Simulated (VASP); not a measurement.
# MnPbO3 (Pm-3m) in VASP: single point with PBEsol+U

Aim: the single point of MnPbO3 with PBEsol+U.

All numbers are computed with VASP 6.6.1; they aren't measurements. Logs are shortened: lines on timing, memory, paths and dates and some standing lists are left out, and cuts for length are marked.

## 1. The cell of the first run

The structure is cubic, space group Pm-3m (No. 221). The conventional cell has a = 3.915 Å, b = 3.915 Å, c = 3.915 Å, α = 90.00°, β = 90.00°, γ = 90.00°. Within 2.6 Å of Mn (site symmetry m-3m) lie 6 O at 1.96 Å. Within 3.6 Å of Pb (site symmetry m-3m) lie 12 O at 2.77 Å and 8 Mn at 3.39 Å. O (site symmetry 4/mmm) has 2 Mn at 1.96 Å within 2.6 Å.

## 2. Single point, PBEsol+U, collinear spin, ferromagnetic start

Contents of INCAR:

```
ALGO = Normal
EDIFF = 1E-6
ENCUT = 700
GGA = PS
GGA_COMPAT = F
ISIF = 2
ISMEAR = -1
ISPIN = 2
LASPH = T
LCHARG = F
LDAU = T
LDAUJ = 0 0 0
LDAUL = 2 -1 -1
LDAUPRINT = 1
LDAUTYPE = 2
LDAUU = 4 0 0
LMAXMIX = 4
LORBIT = 11
LREAL = F
LWAVE = F
MAGMOM = 4 0 0 0 0
NBANDS = 36
NELM = 200
PREC = Accurate
SIGMA = 0.1
```

Contents of KPOINTS:

```
k-points
0
Gamma
  7 7 7
```

Contents of POSCAR:

```
MnPbO3
1.0
    3.9146330000      0.0000000000      0.0000000000
    0.0000000000      3.9146330000      0.0000000000
    0.0000000000      0.0000000000      3.9146330000
Mn Pb O
1 1 3
Direct
    0.5000000000      0.5000000000      0.5000000000
    0.0000000000      0.0000000000      0.0000000000
    0.0000000000      0.5000000000      0.5000000000
    0.5000000000      0.0000000000      0.5000000000
    0.5000000000      0.5000000000      0.0000000000
```

Potentials or basis: VASP PAW PBE potentials, release 64 (Mn_sv, Pb_d, O).

Started as:

```sh
$ cat potpaw_PBE.64/Mn_sv/POTCAR potpaw_PBE.64/Pb_d/POTCAR potpaw_PBE.64/O/POTCAR > POTCAR
$ mpirun -np 1 vasp_std > vasp.out
```

OUTCAR:

```text
EDIFF = 1E-6
   ENCUT = 700
   GGA = PS
   ISIF = 2
   ISMEAR = -1
   ISPIN = 2
   LASPH = T
   LORBIT = 11
   LREAL = F
   NELM = 200
   PREC = Accurate

 ion  position               nearest neighbor table
   1  0.500  0.500  0.500-   3 1.96   4 1.96   5 1.96   5 1.96   4 1.96   3 1.96   2 3.39   2 3.39
                             2 3.39   2 3.39   2 3.39   2 3.39   2 3.39   2 3.39
   2  0.000  0.000  0.000-   3 2.77   4 2.77   5 2.77   3 2.77   4 2.77   3 2.77   5 2.77   3 2.77
                             4 2.77   5 2.77   4 2.77   5 2.77   1 3.39   1 3.39   1 3.39   1 3.39
   3  0.000  0.500  0.500-   1 1.96   1 1.96   2 2.77   2 2.77   2 2.77   2 2.77
   4  0.500  0.000  0.500-   1 1.96   1 1.96   2 2.77   2 2.77   2 2.77   2 2.77
   5  0.500  0.500  0.000-   1 1.96   1 1.96   2 2.77   2 2.77   2 2.77   2 2.77

  LATTYP: Found a simple cubic cell.
 ALAT       =     3.9146330000

  Lattice vectors:

 A1 = (   3.9146330000,   0.0000000000,   0.0000000000)
 A2 = (   0.0000000000,   3.9146330000,   0.0000000000)
 A3 = (   0.0000000000,   0.0000000000,   3.9146330000)

Analysis of symmetry for initial positions (statically):
=====================================================================
 Subroutine PRICEL returns:
 Original cell was already a primitive cell.

 Routine SETGRP: Setting up the symmetry group for a
 simple cubic supercell.

 Subroutine GETGRP returns: Found 48 space group operations
 (whereof 48 operations were pure point group operations)
 out of a pool of 48 trial point group operations.

The static configuration has the point symmetry O_h .

Analysis of symmetry for dynamics (positions and initial velocities):
=====================================================================
 Subroutine PRICEL returns:
 Original cell was already a primitive cell.

 Routine SETGRP: Setting up the symmetry group for a
 simple cubic supercell.

 Subroutine GETGRP returns: Found 48 space group operations
 (whereof 48 operations were pure point group operations)
 out of a pool of 48 trial point group operations.

The dynamic configuration has the point symmetry O_h .

Analysis of structural, dynamic, and magnetic symmetry:
=====================================================================
 Subroutine PRICEL returns:
 Original cell was already a primitive cell.

 Routine SETGRP: Setting up the symmetry group for a
 simple cubic supercell.

 Subroutine GETGRP returns: Found 48 space group operations
 (whereof 48 operations were pure point group operations)
 out of a pool of 48 trial point group operations.

The overall configuration has the point symmetry O_h .

 Subroutine INISYM returns: Found 48 space group operations
 (whereof 48 operations are pure point group operations),
 and found     1 'primitive' translations

----------------------------------------------------------------------------------------

                                     Primitive cell

  volume of cell :      59.9892

  direct lattice vectors                    reciprocal lattice vectors
     3.914633000  0.000000000  0.000000000     0.255451788  0.000000000  0.000000000
     0.000000000  3.914633000  0.000000000     0.000000000  0.255451788  0.000000000
     0.000000000  0.000000000  3.914633000     0.000000000  0.000000000  0.255451788

  length of vectors
     3.914633000  3.914633000  3.914633000     0.255451788  0.255451788  0.255451788

  position of ions in fractional coordinates (direct lattice)
     0.500000000  0.500000000  0.500000000
     0.000000000  0.000000000  0.000000000
     0.000000000  0.500000000  0.500000000
     0.500000000  0.000000000  0.500000000
     0.500000000  0.500000000  0.000000000

  ion indices of the primitive-cell ions
   primitive index   ion index
                 1           1
[... 92 lines left out ...]
  volume/ion in A,a.u.               =      12.00        80.97
  Fermi-wavevector in a.u.,A,eV,Ry     =   1.509210  2.851994 30.990200  2.277715
  Thomas-Fermi vector in A             =   2.619562
   LORBIT       =     11    0 simple, 1 ext, 2 COOP (PROOUT), +10 PAW based schemes
 LDA+U is selected, type is set to LDAUTYPE =  2
   angular momentum for each species LDAUL =     2   -1   -1
   U (eV)           for each species LDAUU =   4.0  0.0  0.0
   J (eV)           for each species LDAUJ =   0.0  0.0  0.0
   GGA     = PS    functional components
   LHFCALC =     F    Hartree Fock is set to
   AEXX    =    0.0000 exact exchange contribution
   IVDW    =     0    specifies the selected vdW correction
   LEPSILON=     F    determine dielectric tensor
   LRPA    =     F    only Hartree local field effects (RPA)
 spin polarized calculation
  energy-cutoff  :      700.00
  volume of cell :       59.99
 maximum number of plane-waves:      2534
 NGX is ok and might be reduce to    36
   NGX = 17   NGY = 17   NGZ = 17

atom =   1  type =  1  l = 2

 onsite density matrix

spin component  1

  0.9210  0.0000 -0.0000 -0.0000 -0.0000
  0.0000  0.9210  0.0000 -0.0000  0.0000
 -0.0000  0.0000  0.5573  0.0000  0.0000
 -0.0000 -0.0000  0.0000  0.9210  0.0000
 -0.0000  0.0000  0.0000  0.0000  0.5573

spin component  2

  0.0696 -0.0000  0.0000  0.0000  0.0000
 -0.0000  0.0696 -0.0000  0.0000 -0.0000
  0.0000 -0.0000  0.1773 -0.0000 -0.0000
  0.0000  0.0000 -0.0000  0.0696 -0.0000
  0.0000 -0.0000 -0.0000 -0.0000  0.1773

 occupancies and eigenvectors

  o =  0.0696  v =  0.0000  0.0000  0.0000  0.0000  0.0000  1.0000  0.0039 -0.0000 -0.0018 -0.0000      0.0000  0.0000  0.0000  0.0000  0.0000  0.0000  0.0000  0.0000  0.0000  0.0000
  o =  0.0696  v =  0.0000  0.0000  0.0000  0.0000  0.0000 -0.0039  1.0000 -0.0000 -0.0042  0.0000      0.0000  0.0000  0.0000  0.0000  0.0000  0.0000  0.0000  0.0000  0.0000  0.0000
  o =  0.0696  v =  0.0000  0.0000  0.0000  0.0000  0.0000 -0.0017 -0.0042 -0.0000 -1.0000 -0.0000      0.0000  0.0000  0.0000  0.0000  0.0000  0.0000  0.0000  0.0000  0.0000  0.0000
  o =  0.1773  v =  0.0000  0.0000  0.0000  0.0000  0.0000 -0.0000 -0.0000 -0.0184  0.0000 -0.9998      0.0000  0.0000  0.0000  0.0000  0.0000  0.0000  0.0000  0.0000  0.0000  0.0000
  o =  0.1773  v =  0.0000  0.0000  0.0000  0.0000  0.0000  0.0000  0.0000  0.9998 -0.0000 -0.0184      0.0000  0.0000  0.0000  0.0000  0.0000  0.0000  0.0000  0.0000  0.0000  0.0000
  o =  0.5573  v =  0.0000  0.0000  0.0472  0.0000 -0.9989  0.0000  0.0000  0.0000  0.0000  0.0000      0.0000  0.0000  0.0000  0.0000  0.0000  0.0000  0.0000  0.0000  0.0000  0.0000
  o =  0.5573  v =  0.0000 -0.0000  0.9989  0.0000  0.0472  0.0000  0.0000  0.0000  0.0000  0.0000      0.0000  0.0000  0.0000  0.0000  0.0000  0.0000  0.0000  0.0000  0.0000  0.0000
  o =  0.9210  v =  0.0000  0.0336 -0.0000  0.9994  0.0000  0.0000  0.0000  0.0000  0.0000  0.0000      0.0000  0.0000  0.0000  0.0000  0.0000  0.0000  0.0000  0.0000  0.0000  0.0000
  o =  0.9210  v =  0.0000 -0.9994 -0.0000  0.0336 -0.0000  0.0000  0.0000  0.0000  0.0000  0.0000      0.0000  0.0000  0.0000  0.0000  0.0000  0.0000  0.0000  0.0000  0.0000  0.0000
  o =  0.9210  v =  1.0000  0.0000  0.0000  0.0000  0.0000  0.0000  0.0000  0.0000  0.0000  0.0000      0.0000  0.0000  0.0000  0.0000  0.0000  0.0000  0.0000  0.0000  0.0000  0.0000

 number of electron      47.0000004 magnetization       3.0425464

 Free energy of the ion-electron system (eV)
  ---------------------------------------------------
  ext. energy  EPLUGINS =         0.00000000
  ---------------------------------------------------
  free energy    TOTEN  =       -33.80608349 eV

  energy without entropy =      -33.74787835  energy(sigma->0) =      -33.77698092

 E-fermi :   6.4148     XC(G=0): -11.9634

 val. band max:        6.3820021223   @ k =   0.2857   0.2857   0.1429
 cond. band min:       6.4502800724   @ k =   0.1429   0.0000   0.0000
 fundamental gap:      0.0682779501
 Fermi energy:         6.4147847291

 spin component 1

 k-point     1 :       0.0000    0.0000    0.0000
  band No.  band energies     occupation
      1     -75.1029      1.00000
      2     -43.8974      1.00000
      3     -43.8974      1.00000
      4     -43.8974      1.00000
      5     -11.7668      1.00000
      6     -10.2770      1.00000
[... 749 lines left out ...]
     34      21.0739      0.00000
     35      23.9086      0.00000
 Fermi energy:         6.4147847291

 spin component 2

 k-point     1 :       0.0000    0.0000    0.0000
  band No.  band energies     occupation
      1     -71.2767      1.00000
      2     -40.1519      1.00000
      3     -40.1519      1.00000
      4     -40.1519      1.00000
      5     -11.8809      1.00000
      6     -10.3639      1.00000
[... 749 lines left out ...]
     34      21.3052      0.00000
     35      24.0366      0.00000
 [bands above 35 left out]

------------------------ aborting loop because EDIFF is reached ----------------------------------------

  FORCE on cell =-STRESS in cart. coord.  units (eV):
  Direction    XX          YY          ZZ          XY          YZ          ZX
  --------------------------------------------------------------------------------------
  -------------------------------------------------------------------------------------
  Total       -3.0487571     -3.0487571     -3.0487571      0.0000000     -0.0000000      0.0000000
  in kB      -81.4254657    -81.4254657    -81.4254657      0.0000000     -0.0000000      0.0000000
  external PRESSURE =     -81.4254657 kB  Pullay stress =       0.0000000 kB

 VOLUME and BASIS-vectors are now :
 -----------------------------------------------------------------------------
  energy-cutoff  :      700.00
  volume of cell :       59.99
      direct lattice vectors                 reciprocal lattice vectors
     3.914633000  0.000000000  0.000000000     0.255451788  0.000000000  0.000000000
     0.000000000  3.914633000  0.000000000     0.000000000  0.255451788  0.000000000
     0.000000000  0.000000000  3.914633000     0.000000000  0.000000000  0.255451788

 POSITION                                       TOTAL-FORCE (eV/Angst)
 -----------------------------------------------------------------------------------
      1.95732      1.95732      1.95732         0.000000      0.000000      0.000000
      0.00000      0.00000      0.00000         0.000000      0.000000      0.000000
      0.00000      1.95732      1.95732         0.000000      0.000000      0.000000
      1.95732      0.00000      1.95732         0.000000      0.000000      0.000000
      1.95732      1.95732      0.00000         0.000000      0.000000      0.000000
 -----------------------------------------------------------------------------------
    total drift:                                0.000000      0.000000      0.000000

  FREE ENERGIE OF THE ION-ELECTRON SYSTEM (eV)
  ---------------------------------------------------
  free  energy   TOTEN  =       -33.8060834855 eV

  energy  without entropy=      -33.7478783528  energy(sigma->0) =      -33.77698092

 total charge

# of ion       s       p       d       tot
------------------------------------------
    1        2.177   6.079   4.418  12.675
    2        1.475   0.369   9.864  11.708
    3        1.564   3.382   0.000   4.946
    4        1.564   3.382   0.000   4.946
    5        1.564   3.382   0.000   4.946
--------------------------------------------------
tot          8.345  16.595  14.283  39.223

 magnetization (x)

# of ion       s       p       d       tot
------------------------------------------
    1        0.014   0.009   3.304   3.327
    2       -0.053   0.018  -0.000  -0.035
    3        0.002  -0.124   0.000  -0.121
    4        0.002  -0.124   0.000  -0.121
    5        0.002  -0.124   0.000  -0.121
--------------------------------------------------
tot         -0.033  -0.344   3.304   2.927
```

Run time: 2.3 min. Hardware: 1 thread of AMD EPYC 7R13 (Zen 3), shared host; peak memory 0.27 GiB.

What came out:

* Free energy: -33.8061 eV
* Pressure: -8.1 GPa
* Net moment: 3.04 μB per cell
* Site moments: Mn +3.33; Pb -0.04; O -0.12 μB
* Valence electrons inside the program's atomic spheres: Mn 12.68; Pb 11.71; O 4.95

Eigenvalues of the final occupation matrices:
| site | spin | trace | eigenvalues |
| --- | --- | --- | --- |
| site 1 d | 1 | 3.88 | 0.56 0.56 0.92 0.92 0.92 |
| site 1 d | 2 | 0.56 | 0.07 0.07 0.07 0.18 0.18 |

Caveat: the cell stands under tension; the PAW data sets were made with another functional, which shifts forces and pressure a little; spin-orbit coupling is left out, which moves the levels of the heavy elements; a cell with one magnetic atom can't hold antiferromagnetic order, which such compounds often take. The state reached can hang on the start; a lower one may exist.
